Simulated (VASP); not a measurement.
Here is a VASP 6.6.1 calculation.

Contents of INCAR:

```
  PREC = Accurate
  ENCUT = 520
  EDIFF = 1E-7
  ISMEAR = 0
  SIGMA = 0.1
  LREAL = F
  LASPH = T
  NELM = 150
  ALGO = Normal
  ISIF = 2
  LWAVE = F
  LCHARG = T
  ISPIN = 2
  MAGMOM = 0 0.69 0.69 0 0 0 0
  LORBIT = 11
  LMAXMIX = 4
  GGA = PS
  LELF = T
  LVHAR = T
  NBANDS = 38
```

Contents of KPOINTS:

```
regular mesh
0
Gamma
  4 4 4
```

File POSCAR:

```
BaFe2S4
1.0
   -3.6769832069      3.6769832069      2.4966818224
    3.6769832069     -3.6769832069      2.4966818224
    3.6769832069      3.6769832069     -2.4966818224
Ba Fe S
1 2 4
Direct
    0.0000000000      0.0000000000      0.0000000000
    0.2500000000      0.7500000000      0.5000000000
    0.7500000000      0.2500000000      0.5000000000
    0.6113361024      0.7988326062      0.4101687086
    0.7988326062      0.3886638976      0.1874965038
    0.2011673938      0.6113361024      0.8125034962
    0.3886638976      0.2011673938      0.5898312914
```

Potentials or basis: VASP PAW PBE potentials, release 64 (Ba_sv, Fe, S).

The run is started by

```console
$ cat potpaw_PBE.64/Ba_sv/POTCAR potpaw_PBE.64/Fe/POTCAR potpaw_PBE.64/S/POTCAR > POTCAR
$ mpirun -np 1 vasp_std > vasp.out
```

What does it give for the pressure?

0.7 GPa.

Estimate the band gap on the k mesh.

zero (filled and empty bands overlap).

Predict the largest force.

0.040 eV/Å.

Stress tensor (GPa, compression positive):
```
0.61 0.00 0.00
0.00 0.61 0.00
0.00 0.00 0.79
```

Caveat: the k points lie up to 0.38 Å⁻¹ apart; the moments typed at the start vanished in this run; the PAW data sets were made with another functional, which shifts forces and pressure a little; spin-orbit coupling is left out, which moves the levels of the heavy elements. With open d or f shells a metallic result of PBEsol can be an artefact of self-interaction; +U or a hybrid may open a gap.

The PBEsol single point behind this (7 atoms in its input) took 5.1 min of wall time on one MPI rank of AMD EPYC 7R13 (Zen 3). The host was shared with other jobs, which can slow a run.
